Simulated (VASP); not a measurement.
# BiClO (P4/nmm) in VASP: electric field gradients with LDA

Aim: the electric field gradients of BiClO with LDA.

All numbers are computed with VASP 6.6.1; they aren't measurements. Logs are shortened: lines on timing, memory, paths and dates and some standing lists are left out, and cuts for length are marked.

### 1 The cell of the first run

The structure is tetragonal, space group P4/nmm (No. 129). Conventional cell: a = 3.851 Å, b = 3.851 Å, c = 7.164 Å, α = 90.00°, β = 90.00°, γ = 90.00°. Within 3.1 Å of Bi (site symmetry 4mm) lie 4 O at 2.30 Å and 4 Cl at 3.01 Å. Within 4.0 Å of Cl (site symmetry 4mm) lie 6 Bi at 3.01 to 3.80 Å and 4 O at 3.19 Å and 8 Cl at 3.42 to 3.85 Å. Within 3.0 Å of O (site symmetry -4m2) lie 4 Bi at 2.30 Å and 4 O at 2.72 Å.

### 2 Electric field gradients, LDA

Contents of INCAR:

```
PREC = Accurate
ENCUT = 520
EDIFF = 1E-8
ISMEAR = 0
SIGMA = 0.01
LREAL = False
LASPH = True
NELM = 80
ALGO = Normal
ISIF = 2
LWAVE = False
LCHARG = False
LEFG = True
NBANDS = 37
```

Contents of KPOINTS:

```
regular mesh
0
Gamma
  5 5 3
```

Contents of POSCAR:

```
BiClO
1.0
    3.8513130038      0.0000000000      0.0000000000
    0.0000000000      3.8513130038      0.0000000000
    0.0000000000      0.0000000000      7.1643291124
Bi Cl O
2 2 2
Direct
    0.0000000000      0.5000000000      0.6746934041
    0.5000000000      0.0000000000      0.3253065959
    0.5000000000      0.0000000000      0.8551159761
    0.0000000000      0.5000000000      0.1448840239
    0.5000000000      0.5000000000      0.5000000000
    0.0000000000      0.0000000000      0.5000000000
```

Potentials or basis: VASP PAW LDA potentials, release 64 (Bi_d, Cl, O).

Command:

```sh
cat potpaw_LDA.64/Bi_d/POTCAR potpaw_LDA.64/Cl/POTCAR potpaw_LDA.64/O/POTCAR > POTCAR
mpirun -np 1 vasp_std > vasp.out
```

OUTCAR:

```text
PREC = Accurate
   ENCUT = 520
   EDIFF = 1E-8
   ISMEAR = 0
   LREAL = False
   LASPH = True
   NELM = 80
   ISIF = 2

 ion  position               nearest neighbor table
   1  0.000  0.500  0.675-   5 2.30   6 2.30   6 2.30   5 2.30   3 3.01   3 3.01   3 3.01   3 3.01
                             2 3.70   2 3.70   2 3.70   2 3.70
   2  0.500  0.000  0.325-   5 2.30   6 2.30   5 2.30   6 2.30   4 3.01   4 3.01   4 3.01   4 3.01
                             1 3.70   1 3.70   1 3.70   1 3.70
   3  0.500  0.000  0.855-   1 3.01   1 3.01   1 3.01   1 3.01
   4  0.000  0.500  0.145-   2 3.01   2 3.01   2 3.01   2 3.01
   5  0.500  0.500  0.500-   1 2.30   2 2.30   2 2.30   1 2.30
   6  0.000  0.000  0.500-   1 2.30   2 2.30   1 2.30   2 2.30

  LATTYP: Found a simple tetragonal cell.
 ALAT       =     3.8513130038
 C/A-ratio  =     1.8602302917

  Lattice vectors:

 A1 = (   3.8513130038,   0.0000000000,   0.0000000000)
 A2 = (   0.0000000000,   3.8513130038,   0.0000000000)
 A3 = (   0.0000000000,   0.0000000000,   7.1643291124)

Analysis of symmetry for initial positions (statically):
=====================================================================
 Subroutine PRICEL returns:
 Original cell was already a primitive cell.

 Routine SETGRP: Setting up the symmetry group for a
 simple tetragonal supercell.

 Subroutine GETGRP returns: Found 16 space group operations
 (whereof  8 operations were pure point group operations)
 out of a pool of 16 trial point group operations.

The static configuration has the point symmetry D_2d.
 The point group associated with its full space group is D_4h.

Analysis of symmetry for dynamics (positions and initial velocities):
=====================================================================
 Subroutine PRICEL returns:
 Original cell was already a primitive cell.

 Routine SETGRP: Setting up the symmetry group for a
 simple tetragonal supercell.

 Subroutine GETGRP returns: Found 16 space group operations
 (whereof  8 operations were pure point group operations)
 out of a pool of 16 trial point group operations.

The dynamic configuration has the point symmetry D_2d.
 The point group associated with its full space group is D_4h.

 Subroutine INISYM returns: Found 16 space group operations
[... 148 lines left out ...]
 k-point     1 :       0.0000    0.0000    0.0000
  band No.  band energies     occupation
      1     -16.7327      2.00000
      2     -16.5065      2.00000
      3     -16.5065      2.00000
      4     -16.5057      2.00000
      5     -16.4883      2.00000
      6     -16.4482      2.00000
[... 469 lines left out ...]
     36      15.5075      0.00000
     37      16.0114      0.00000

------------------------ aborting loop because EDIFF is reached ----------------------------------------

  FORCE on cell =-STRESS in cart. coord.  units (eV):
  Direction    XX          YY          ZZ          XY          YZ          ZX
  --------------------------------------------------------------------------------------
  -------------------------------------------------------------------------------------
  Total        0.2012622      0.2012622      0.1977641      0.0000000      0.0000000      0.0000000
  in kB        3.0344471      3.0344471      2.9817069      0.0000000      0.0000000      0.0000000
  external PRESSURE =       3.0168670 kB  Pullay stress =       0.0000000 kB

 VOLUME and BASIS-vectors are now :
 -----------------------------------------------------------------------------
  energy-cutoff  :      520.00
  volume of cell :      106.27
      direct lattice vectors                 reciprocal lattice vectors
     3.851313004  0.000000000  0.000000000     0.259651708  0.000000000  0.000000000
     0.000000000  3.851313004  0.000000000     0.000000000  0.259651708  0.000000000
     0.000000000  0.000000000  7.164329112     0.000000000  0.000000000  0.139580411

 POSITION                                       TOTAL-FORCE (eV/Angst)
 -----------------------------------------------------------------------------------
      0.00000      1.92566      4.83373         0.000000     -0.000000      0.091396
      1.92566      0.00000      2.33060        -0.000000      0.000000     -0.091396
      1.92566      0.00000      6.12633        -0.000000     -0.000000      0.006430
      0.00000      1.92566      1.03800         0.000000      0.000000     -0.006430
      1.92566      1.92566      3.58216         0.000000      0.000000      0.000000
      0.00000      0.00000      3.58216         0.000000     -0.000000      0.000000
 -----------------------------------------------------------------------------------
    total drift:                                0.000000      0.000000     -0.000000

  FREE ENERGIE OF THE ION-ELECTRON SYSTEM (eV)
  ---------------------------------------------------
  free  energy   TOTEN  =       -33.0528652029 eV

  energy  without entropy=      -33.0528652029  energy(sigma->0) =      -33.05286520

 Electric field gradients (V/A^2)
---------------------------------------------------------------------
 ion       V_xx      V_yy      V_zz      V_xy      V_xz      V_yz
---------------------------------------------------------------------
   1      57.087    57.087  -114.174    -0.000     0.000    -0.000
   2      57.087    57.087  -114.174    -0.000     0.000     0.000
   3      15.482    15.482   -30.964     0.000     0.000     0.000
   4      15.482    15.482   -30.964    -0.000    -0.000    -0.000
   5       0.914     0.914    -1.827     0.000    -0.000    -0.000
   6       0.914     0.914    -1.827     0.000     0.000    -0.000
---------------------------------------------------------------------

 Electric field gradients after diagonalization (V/A^2)
 (convention: |V_zz| > |V_xx| > |V_yy|)
----------------------------------------------------------------------
 ion       V_xx      V_yy      V_zz     asymmetry (V_yy - V_xx)/ V_zz
----------------------------------------------------------------------
   1      57.087    57.087  -114.174       0.000
   2      57.087    57.087  -114.174       0.000
   3      15.482    15.482   -30.964       0.000
   4      15.482    15.482   -30.964       0.000
   5       0.914     0.914    -1.827       0.000
   6       0.914     0.914    -1.827       0.000
----------------------------------------------------------------------

           NMR quadrupolar parameters

 Cq : quadrupolar parameter    Cq=e*Q*V_zz/h
 eta: asymmetry parameters     (V_yy - V_xx)/ V_zz
 Q  : nuclear electric quadrupole moment in mb (millibarn)
----------------------------------------------------------------------
 ion       Cq(MHz)       eta       Q (mb)
----------------------------------------------------------------------
   1      -0.276       0.000       1.000
   2      -0.276       0.000       1.000
   3      -0.075       0.000       1.000
   4      -0.075       0.000       1.000
   5      -0.004       0.000       1.000
   6      -0.004       0.000       1.000
----------------------------------------------------------------------
```

Wall time 36 s (1 thread of Intel Xeon Platinum 8488C (Sapphire Rapids), shared host); peak memory 0.19 GiB.

Results:

| Item | Value |
| --- | --- |
| Free energy | -33.0529 eV |
| Pressure | 0.3 GPa |
| Largest force | 0.091 eV/Å |
| Band gap on the k mesh | 2.69 eV (least direct gap 3.12 eV) |
| Largest electric field gradient by atom | Bi -114.2; Cl -31.0; O -1.8 V/Å² |

Forces in eV/Å, atoms in the order of the input:
```
Bi   0.000  0.000  0.091
Bi   0.000  0.000 -0.091
Cl   0.000  0.000  0.006
Cl   0.000  0.000 -0.006
O    0.000  0.000  0.000
O    0.000  0.000  0.000
```

Levels at points of the mesh, in eV from the valence-band top:
| k point | band 25 | band 26 | band 27 | band 28 | band 29 | band 30 | band 31 | band 32 |
| --- | --- | --- | --- | --- | --- | --- | --- | --- |
| (0.00, 0.00, 0.00) | -1.19 | -1.19 | -1.18 | -0.81 | 3.19 | 3.83 | 5.33 | 5.33 |

Electric field gradients, principal values (V/Å²):
```csv
atom,least,middle,greatest (by size)
1 Bi,57.087,57.087,-114.174
2 Bi,57.087,57.087,-114.174
3 Cl,15.482,15.482,-30.964
4 Cl,15.482,15.482,-30.964
5 O,0.914,0.914,-1.827
6 O,0.914,0.914,-1.827
```

Caveat: without QUAD_EFG the Cq values of the log hold for a quadrupole moment of 1 mb, not for the nuclei; spin-orbit coupling is left out, which moves the levels of the heavy elements.
